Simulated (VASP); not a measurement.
# Sn4Pd (Ccce) in VASP: a series of runs

Sn4Pd is run at these levels: PBEsol; tasks: single point.

Program: VASP 6.6.1. These are calculated values, not measurements. Logs are shortened: lines on timing, memory, paths and dates and some standing lists are left out, and cuts for length are marked.

### Step 1. The cell of the first run

Symmetry: Ccce, No. 68, orthorhombic system. Conventional cell: a = 6.442 Å, b = 11.445 Å, c = 6.389 Å, α = 90.00°, β = 90.00°, γ = 90.00°. Within 3.8 Å of Sn (site symmetry 1) lie 2 Pd at 2.78 to 2.80 Å and 10 Sn at 3.01 to 3.71 Å. Pd (site symmetry 222) has 8 Sn at 2.78 to 2.80 Å within 3.7 Å.

### Step 2. Single point, PBEsol

Input file INCAR:

```
ALGO = Normal
EDIFF = 1E-7
ENCUT = 520
GGA = PS
ISIF = 2
ISMEAR = 1
LASPH = True
LCHARG = False
LREAL = False
LWAVE = False
NBANDS = 77
NELM = 60
PREC = Accurate
SIGMA = 0.05
```

Input file KPOINTS:

```
k-points
0
Gamma
  5 5 4
```

Input file POSCAR:

```
Sn4Pd
1.0
    3.2208500000     -5.7226000000      0.0000000000
    3.2208500000      5.7226000000      0.0000000000
    0.0000000000      0.0000000000      6.3886000000
Sn Pd
8 2
Direct
    0.9579200000      0.7045400000      0.8301000000
    0.0420800000      0.2954600000      0.8301000000
    0.7045400000      0.9579200000      0.1699000000
    0.2954600000      0.0420800000      0.1699000000
    0.5420800000      0.7954600000      0.6699000000
    0.4579200000      0.2045400000      0.6699000000
    0.7954600000      0.5420800000      0.3301000000
    0.2045400000      0.4579200000      0.3301000000
    0.5000000000      0.5000000000      0.0000000000
    0.0000000000      0.0000000000      0.5000000000
```

Potentials or basis: VASP PAW PBE potentials, release 64 (Sn_d, Pd).

Started as:

```
cat potpaw_PBE.64/Sn_d/POTCAR potpaw_PBE.64/Pd/POTCAR > POTCAR
mpirun -np 1 vasp_std > vasp.out
```

OUTCAR:

```text
EDIFF = 1E-7
   ENCUT = 520
   GGA = PS
   ISIF = 2
   ISMEAR = 1
   LASPH = True
   LREAL = False
   NELM = 60
   PREC = Accurate

 ion  position               nearest neighbor table
   1  0.958  0.705  0.830-  10 2.78   9 2.80   2 3.01   4 3.07   5 3.25   7 3.36   7 3.36   6 3.38
                             6 3.38   3 3.62   2 3.62   5 3.71
   2  0.042  0.295  0.830-  10 2.78   9 2.80   1 3.01   3 3.07   6 3.25   8 3.36   8 3.36   5 3.38
                             5 3.38   4 3.62   1 3.62   6 3.71
   3  0.705  0.958  0.170-  10 2.78   9 2.80   4 3.01   2 3.07   7 3.25   5 3.36   5 3.36   8 3.38
                             8 3.38   1 3.62   4 3.62   7 3.71
   4  0.295  0.042  0.170-  10 2.78   9 2.80   3 3.01   1 3.07   8 3.25   6 3.36   6 3.36   7 3.38
                             7 3.38   2 3.62   3 3.62   8 3.71
   5  0.542  0.795  0.670-   9 2.78  10 2.80   6 3.01   8 3.07   1 3.25   3 3.36   3 3.36   2 3.38
                             2 3.38   7 3.62   6 3.62   1 3.71
   6  0.458  0.205  0.670-   9 2.78  10 2.80   5 3.01   7 3.07   2 3.25   4 3.36   4 3.36   1 3.38
                             1 3.38   8 3.62   5 3.62   2 3.71
   7  0.795  0.542  0.330-   9 2.78  10 2.80   8 3.01   6 3.07   3 3.25   1 3.36   1 3.36   4 3.38
                             4 3.38   5 3.62   8 3.62   3 3.71
   8  0.205  0.458  0.330-   9 2.78  10 2.80   7 3.01   5 3.07   4 3.25   2 3.36   2 3.36   3 3.38
                             3 3.38   6 3.62   7 3.62   4 3.71
   9  0.500  0.500  0.000-   5 2.78   6 2.78   7 2.78   8 2.78   1 2.80   2 2.80   3 2.80   4 2.80

  10  0.000  0.000  0.500-   1 2.78   2 2.78   3 2.78   4 2.78   5 2.80   6 2.80   7 2.80   8 2.80

  LATTYP: Found a base centered orthorhombic cell.
 ALAT       =     6.4417000000
 B/A-ratio  =     1.7767359548
 C/A-ratio  =     0.9917568344

  Lattice vectors:

 A1 = (   3.2208500000,  -5.7226000000,   0.0000000000)
 A2 = (   3.2208500000,   5.7226000000,   0.0000000000)
 A3 = (   0.0000000000,   0.0000000000,   6.3886000000)

Analysis of symmetry for initial positions (statically):
=====================================================================
 Subroutine PRICEL returns:
 Original cell was already a primitive cell.

 Routine SETGRP: Setting up the symmetry group for a
 base centered orthorhombic supercell.

 Subroutine GETGRP returns: Found  8 space group operations
 (whereof  4 operations were pure point group operations)
 out of a pool of  8 trial point group operations.

The static configuration has the point symmetry D_2 .
 The point group associated with its full space group is D_2h.

Analysis of symmetry for dynamics (positions and initial velocities):
=====================================================================
 Subroutine PRICEL returns:
 Original cell was already a primitive cell.

 Routine SETGRP: Setting up the symmetry group for a
 base centered orthorhombic supercell.

 Subroutine GETGRP returns: Found  8 space group operations
 (whereof  4 operations were pure point group operations)
 out of a pool of  8 trial point group operations.

The dynamic configuration has the point symmetry D_2 .
 The point group associated with its full space group is D_2h.

 Subroutine INISYM returns: Found  8 space group operations
 (whereof  4 operations are pure point group operations),
 and found     1 'primitive' translations

----------------------------------------------------------------------------------------

                                     Primitive cell

  volume of cell :     235.5047

  direct lattice vectors                    reciprocal lattice vectors
     3.220850000 -5.722600000  0.000000000     0.155238524 -0.087372872  0.000000000
     3.220850000  5.722600000  0.000000000     0.155238524  0.087372872  0.000000000
     0.000000000  0.000000000  6.388600000     0.000000000  0.000000000  0.156528817

  length of vectors
     6.566736288  6.566736288  6.388600000     0.178137638  0.178137638  0.156528817

  position of ions in fractional coordinates (direct lattice)
     0.957920000  0.704540000  0.830100000
     0.042080000  0.295460000  0.830100000
     0.704540000  0.957920000  0.169900000
     0.295460000  0.042080000  0.169900000
     0.542080000  0.795460000  0.669900000
     0.457920000  0.204540000  0.669900000
     0.795460000  0.542080000  0.330100000
     0.204540000  0.457920000  0.330100000
     0.500000000  0.500000000  0.000000000
     0.000000000  0.000000000  0.500000000

  ion indices of the primitive-cell ions
   primitive index   ion index
                 1           1
                 2           2
                 3           3
                 4           4
                 5           5
                 6           6
                 7           7
                 8           8
                 9           9
                10          10

----------------------------------------------------------------------------------------

 KPOINTS: k-points

Automatic generation of k-mesh.
 Grid dimensions read from file:
 generate k-points for:    5    5    4

 Generating k-lattice:

  Cartesian coordinates                     Fractional coordinates (reciprocal lattice)
     0.031047705 -0.017474574  0.000000000     0.200000000  0.000000000  0.000000000
     0.031047705  0.017474574  0.000000000     0.000000000  0.200000000  0.000000000
     0.000000000  0.000000000  0.039132204     0.000000000  0.000000000  0.250000000

  Length of vectors
     0.035627528  0.035627528  0.039132204

  Shift w.r.t. Gamma in fractional coordinates (k-lattice)
     0.000000000  0.000000000  0.000000000

 Subroutine IBZKPT returns following result:
 ===========================================

 Found     27 irreducible k-points:

 Following reciprocal coordinates:
            Coordinates               Weight
  0.000000  0.000000  0.000000      1.000000
  0.200000  0.000000  0.000000      4.000000
  0.400000  0.000000  0.000000      4.000000
  0.200000  0.200000  0.000000      2.000000
  0.400000  0.200000  0.000000      4.000000
 -0.400000  0.200000  0.000000      4.000000
[... 16 lines left out ...]
  0.400000  0.200000  0.500000      4.000000
 -0.400000  0.200000  0.500000      4.000000
 [... further k-points ...]
   k-points           NKPTS =     27   k-points in BZ     NKDIM =     27   number of bands    NBANDS=     77
   number of dos      NEDOS =    301   number of ions     NIONS =     10
   total plane-waves  NPLWV = 120000
   dimension x,y,z NGX =    50 NGY =   50 NGZ =   48
   dimension x,y,z NGXF=   100 NGYF=  100 NGZF=   96
   ions per type =               8   2
   NGX,Y,Z   is equivalent  to a cutoff of  12.66, 12.66, 12.49 a.u.
   NGXF,Y,Z  is equivalent  to a cutoff of  25.32, 25.32, 24.98 a.u.
 SYSTEM =  unknown system
   PREC   = accura    normal or accurate (medium, high low for compatibility)
   ISTART =      0    job   : 0-new  1-cont  2-samecut
   ICHARG =      2    charge: 1-file 2-atom 10-const
   ISPIN  =      1    spin polarized calculation?
   LNONCOLLINEAR =      F non collinear calculations
   LSORBIT =      F    spin-orbit coupling
   LASPH  =      T    aspherical Exc in radial PAW
   ENCUT  =  520.0 eV  38.22 Ry    6.18 a.u.  12.21 12.21 11.88*2*pi/ulx,y,z
   NELM   =     60;   NELMIN=  2; NELMDL= -5     # of ELM steps
   EDIFF  = 0.1E-06   stopping-criterion for ELM
   LREAL  =      F    real-space projection
   EDIFFG = 0.1E-05   stopping-criterion for IOM
   NSW    =      0    number of steps for IOM
   IBRION =     -1    ionic relax: 0-MD 1-quasi-New 2-CG
   NFREE  =      0    steps in history (QN), initial steepest desc. (CG)
   ISIF   =      2    stress and relaxation
   ISYM   =      2    0-nonsym 1-usesym 2-fastsym
   POTIM  = 0.5000    time-step for ionic-motion
   TEBEG  =    0.0;   TEEND  =   0.0 temperature during run
   PSTRESS=    0.0 pullay stress
   NELECT =     132.0000    total number of electrons
   NUPDOWN=      -1.0000    fix difference up-down
   EMIN   =  10.00;   EMAX   =-10.00  energy-range for DOS
   EFERMI =   0.00;   METHOD = LEGACY
   ISMEAR =     1;   SIGMA  =   0.05  broadening in eV -4-tet -1-fermi 0-gaus
   EFERMI_NEDOS =   21; number of points for ismear=-14 and -15
   IALGO  =     38    algorithm
   IMIX   =      4    mixing-type and parameters
     AMIX     =   0.40;   BMIX     =  1.00
     AMIX_MAG =   1.60;   BMIX_MAG =  1.00
  volume/ion in A,a.u.               =      23.55       158.93
  Fermi-wavevector in a.u.,A,eV,Ry     =   1.349790  2.550734 24.788912  1.821934
  Thomas-Fermi vector in A             =   2.477348
   LORBIT       =      0    0 simple, 1 ext, 2 COOP (PROOUT), +10 PAW based schemes
   GGA     = PS    functional components
   LHFCALC =     F    Hartree Fock is set to
   AEXX    =    0.0000 exact exchange contribution
   IVDW    =     0    specifies the selected vdW correction
   LEPSILON=     F    determine dielectric tensor
   LRPA    =     F    only Hartree local field effects (RPA)
 non-spin polarized calculation
 Methfessel and Paxton  Order N= 1 SIGMA  =   0.05
  energy-cutoff  :      520.00
  volume of cell :      235.50
 maximum number of plane-waves:      6364
 NGX is ok and might be reduce to    50
   NGX = 25   NGY = 25   NGZ = 23

 number of electron     131.9999983 magnetization

 Free energy of the ion-electron system (eV)
  ---------------------------------------------------
  ext. energy  EPLUGINS =         0.00000000
  ---------------------------------------------------
  free energy    TOTEN  =       -48.71160524 eV

  energy without entropy =      -48.71086523  energy(sigma->0) =      -48.71135857

 E-fermi :   8.6570     XC(G=0): -11.0271

 val. band max:        8.6372459539   @ k =  -0.4000   0.4000   0.2500
 cond. band min:       8.6630269018   @ k =   0.2000   0.0000   0.0000
 fundamental gap:      0.0257809479
 Fermi energy:         8.6570318658

 k-point     1 :       0.0000    0.0000    0.0000
  band No.  band energies     occupation
      1     -12.7634      2.00000
      2     -12.7591      2.00000
      3     -12.7407      2.00000
      4     -12.7110      2.00000
      5     -12.6966      2.00000
      6     -12.6958      2.00000
[... 1909 lines left out ...]
     76      12.5567      0.00000
     77      12.8597      0.00000

 [... further k-points ...]

------------------------ aborting loop because EDIFF is reached ----------------------------------------

  FORCE on cell =-STRESS in cart. coord.  units (eV):
  Direction    XX          YY          ZZ          XY          YZ          ZX
  --------------------------------------------------------------------------------------
  -------------------------------------------------------------------------------------
  Total       -0.8557440      0.3390426     -0.2443172      0.0000000      0.0000000      0.0000000
  in kB       -5.8217678      2.3065627     -1.6621302      0.0000000      0.0000000      0.0000000
  external PRESSURE =      -1.7257784 kB  Pullay stress =       0.0000000 kB

 VOLUME and BASIS-vectors are now :
 -----------------------------------------------------------------------------
  energy-cutoff  :      520.00
  volume of cell :      235.50
      direct lattice vectors                 reciprocal lattice vectors
     3.220850000 -5.722600000  0.000000000     0.155238524 -0.087372872  0.000000000
     3.220850000  5.722600000  0.000000000     0.155238524  0.087372872  0.000000000
     0.000000000  0.000000000  6.388600000     0.000000000  0.000000000  0.156528817

 POSITION                                       TOTAL-FORCE (eV/Angst)
 -----------------------------------------------------------------------------------
      5.35453     -1.44999      5.30318        -0.020975      0.060299      0.007948
      1.08717      1.44999      5.30318         0.020975     -0.060299      0.007948
      5.35453      1.44999      1.08542        -0.020975     -0.060299     -0.007948
      1.08717     -1.44999      1.08542         0.020975      0.060299     -0.007948
      4.30802      1.44999      4.27972         0.020975     -0.060299     -0.007948
      2.13368     -1.44999      4.27972        -0.020975      0.060299     -0.007948
      4.30802     -1.44999      2.10888         0.020975      0.060299      0.007948
      2.13368      1.44999      2.10888        -0.020975     -0.060299      0.007948
      3.22085      0.00000      0.00000        -0.000000     -0.000000      0.000000
      0.00000      0.00000      3.19430        -0.000000     -0.000000      0.000000
 -----------------------------------------------------------------------------------
    total drift:                               -0.000000     -0.000000      0.000000

  FREE ENERGIE OF THE ION-ELECTRON SYSTEM (eV)
  ---------------------------------------------------
  free  energy   TOTEN  =       -48.7116052443 eV

  energy  without entropy=      -48.7108652269  energy(sigma->0) =      -48.71135857
```

It took 5.5 min on 1 thread of Intel Xeon 6975P-C (Granite Rapids), shared host; peak memory 0.55 GiB.

What came out:

```yaml
Free_energy: -48.7116 eV
Pressure: -0.2 GPa
Largest_force: 0.064 eV/Å
Band_gap_on_the_k_mesh: zero (bands 66 and 67 overlap by 0.64 eV)
```

Forces on the atoms (eV/Å):
```
Sn  -0.021  0.060  0.008
Sn   0.021 -0.060  0.008
Sn  -0.021 -0.060 -0.008
Sn   0.021  0.060 -0.008
Sn   0.021 -0.060 -0.008
Sn  -0.021  0.060 -0.008
Sn   0.021  0.060  0.008
Sn  -0.021 -0.060  0.008
Pd   0.000  0.000  0.000
Pd   0.000  0.000  0.000
```

Stress tensor (GPa, compression positive):
```
-0.58  0.00  0.00
 0.00  0.23  0.00
 0.00  0.00 -0.17
```

Levels at points of the mesh, in eV from the Fermi level:
```tsv
k point	band 62	band 63	band 64	band 65	band 66	band 67	band 68	band 69	band 70	band 71
(0.00, 0.00, 0.00)	-2.17	-1.93	-1.93	-0.77	-0.39	-0.18	-0.17	0.13	0.37	1.06
(0.00, 0.00, 0.50)	-2.90	-2.42	-2.42	-0.98	-0.98	2.66	2.66	2.89	2.89	3.16
```

Caveat: the PAW data sets were made with another functional, which shifts forces and pressure a little; spin-orbit coupling is left out, which moves the levels of the heavy elements.

### Step 3. Single point, PBEsol

This run uses another cell than the first one, of 24.02 Å³/atom.

Input file INCAR:

```
  ALGO = Normal
  EDIFF = 1E-6
  ENCUT = 520
  GGA = PS
  ISIF = 2
  ISMEAR = 1
  LASPH = True
  LCHARG = False
  LREAL = False
  LWAVE = False
  NBANDS = 77
  NELM = 60
  PREC = Accurate
  SIGMA = 0.05
```

KPOINTS is that of step 2.

Changes to POSCAR since step 2:

```diff
@@ -2,5 +2,5 @@
 1.0
-    3.2208500000     -5.7226000000      0.0000000000
-    3.2208500000      5.7226000000      0.0000000000
-    0.0000000000      0.0000000000      6.3886000000
+    3.2421807541     -5.7604991177      0.0000000000
+    3.2421807541      5.7604991177      0.0000000000
+    0.0000000000      0.0000000000      6.4309098423
 Sn Pd
```

Potentials or basis: VASP PAW PBE potentials, release 64 (Sn_d, Pd).

Started as:

```
cat potpaw_PBE.64/Sn_d/POTCAR potpaw_PBE.64/Pd/POTCAR > POTCAR
mpirun -np 1 vasp_std > vasp.out
```

Wall time 4.3 min (1 thread of Intel Xeon 6975P-C (Granite Rapids), shared host); peak memory 0.55 GiB.

The run converged. Its results:

- Free energy: -48.6871 eV
- Pressure: -1.7 GPa
- Largest force: 0.127 eV/Å
- Band gap on the k mesh: zero (bands 66 and 67 overlap by 0.64 eV)

Forces in eV/Å, atoms in the order of the input:
```
Sn  -0.038  0.121 -0.008
Sn   0.038 -0.121 -0.008
Sn  -0.038 -0.121  0.008
Sn   0.038  0.121  0.008
Sn   0.038 -0.121  0.008
Sn  -0.038  0.121  0.008
Sn   0.038  0.121 -0.008
Sn  -0.038 -0.121 -0.008
Pd   0.000  0.000  0.000
Pd   0.000  0.000  0.000
```

Stress tensor (GPa, compression positive):
```
-2.07  0.00  0.00
 0.00 -1.29  0.00
 0.00  0.00 -1.60
```

Levels at points of the mesh, in eV from the Fermi level:
```tsv
k point	band 64	band 65	band 66	band 67	band 68	band 69
(0.00, 0.00, 0.00)	-1.87	-0.76	-0.38	-0.18	-0.16	0.15
(0.00, 0.00, 0.50)	-2.35	-0.95	-0.95	2.61	2.61	2.85
```

Caveat: the PAW data sets were made with another functional, which shifts forces and pressure a little; spin-orbit coupling is left out, which moves the levels of the heavy elements.

### Step 4. Single point, PBEsol

This run uses another cell than the first one, of 24.49 Å³/atom.

Input file INCAR:

```
SYSTEM = Sn4Pd
PREC = Accurate
ENCUT = 520
EDIFF = 1E-7
ISMEAR = 1
SIGMA = 0.05
LREAL = .FALSE.
LASPH = .TRUE.
NELM = 60
ALGO = Normal
ISIF = 2
LWAVE = .FALSE.
LCHARG = .FALSE.
GGA = PS
NBANDS = 77
```

Input file KPOINTS:

```
Automatic mesh
0
G
  5 5 4
  0 0 0
```

Changes to POSCAR since step 3:

```diff
@@ -2,5 +2,5 @@
 1.0
-    3.2421807541     -5.7604991177      0.0000000000
-    3.2421807541      5.7604991177      0.0000000000
-    0.0000000000      0.0000000000      6.4309098423
+    3.2632344658     -5.7979060043      0.0000000000
+    3.2632344658      5.7979060043      0.0000000000
+    0.0000000000      0.0000000000      6.4726701672
 Sn Pd
```

Started as:

```
cat potpaw_PBE.64/Sn_d/POTCAR potpaw_PBE.64/Pd/POTCAR > POTCAR
mpirun -np 1 vasp_std > vasp.out
```

It took 5.3 min on 1 thread of Intel Xeon 6975P-C (Granite Rapids), shared host; peak memory 0.56 GiB.

The run converged. Its results:

| Property | Result |
| --- | --- |
| Free energy | -48.6222 eV |
| Pressure | -2.9 GPa |
| Largest force | 0.186 eV/Å |
| Band gap on the k mesh | zero (bands 66 and 67 overlap by 0.65 eV) |

Forces on the atoms (eV/Å):
```
Sn  -0.052  0.177 -0.024
Sn   0.052 -0.177 -0.024
Sn  -0.052 -0.177  0.024
Sn   0.052  0.177  0.024
Sn   0.052 -0.177  0.024
Sn  -0.052  0.177  0.024
Sn   0.052  0.177 -0.024
Sn  -0.052 -0.177 -0.024
Pd   0.000  0.000  0.000
Pd   0.000  0.000  0.000
```

Stress tensor (GPa, compression positive):
```
-3.36  0.00  0.00
 0.00 -2.58  0.00
 0.00  0.00 -2.80
```

Levels at points of the mesh, in eV from the Fermi level:
```csv
k point,band 62,band 63,band 64,band 65,band 66,band 67,band 68,band 69,band 70,band 71
"(0.00, 0.00, 0.00)",-2.06,-1.83,-1.82,-0.75,-0.37,-0.20,-0.14,0.16,0.42,1.08
"(0.00, 0.00, 0.50)",-2.76,-2.29,-2.29,-0.91,-0.91,2.55,2.55,2.81,2.81,3.06
```

Caveat: the PAW data sets were made with another functional, which shifts forces and pressure a little; spin-orbit coupling is left out, which moves the levels of the heavy elements.

### Step 5. The runs side by side

| cell | gap on the mesh (eV) | pressure (GPa) | largest force (eV/Å) |
| --- | --- | --- | --- |
| a = 6.567, b = 6.567, c = 6.389 Å, angles 90.0, 90.0, 121.3°, 10 atoms | none | -0.2 | 0.06 |
| a = 6.610, b = 6.610, c = 6.431 Å, angles 90.0, 90.0, 121.3°, 10 atoms | none | -1.7 | 0.13 |
| a = 6.653, b = 6.653, c = 6.473 Å, angles 90.0, 90.0, 121.3°, 10 atoms | none | -2.9 | 0.19 |

Alike in all rows: task single point; level PBEsol; potentials or basis VASP PAW PBE potentials, release 64 (Sn_d, Pd); no spin polarisation; k mesh 5 × 5 × 4; cutoff (eV) 520; smearing methfessel-paxton 0.05 eV.

Caveats: the PAW data sets were made with another functional, which shifts forces and pressure a little; spin-orbit coupling is left out, which moves the levels of the heavy elements.

Total energies depend on the potentials used, so only differences within one code and one set of settings carry meaning.

The gap in the log of VASP goes by the Fermi energy; the results here count the filled bands.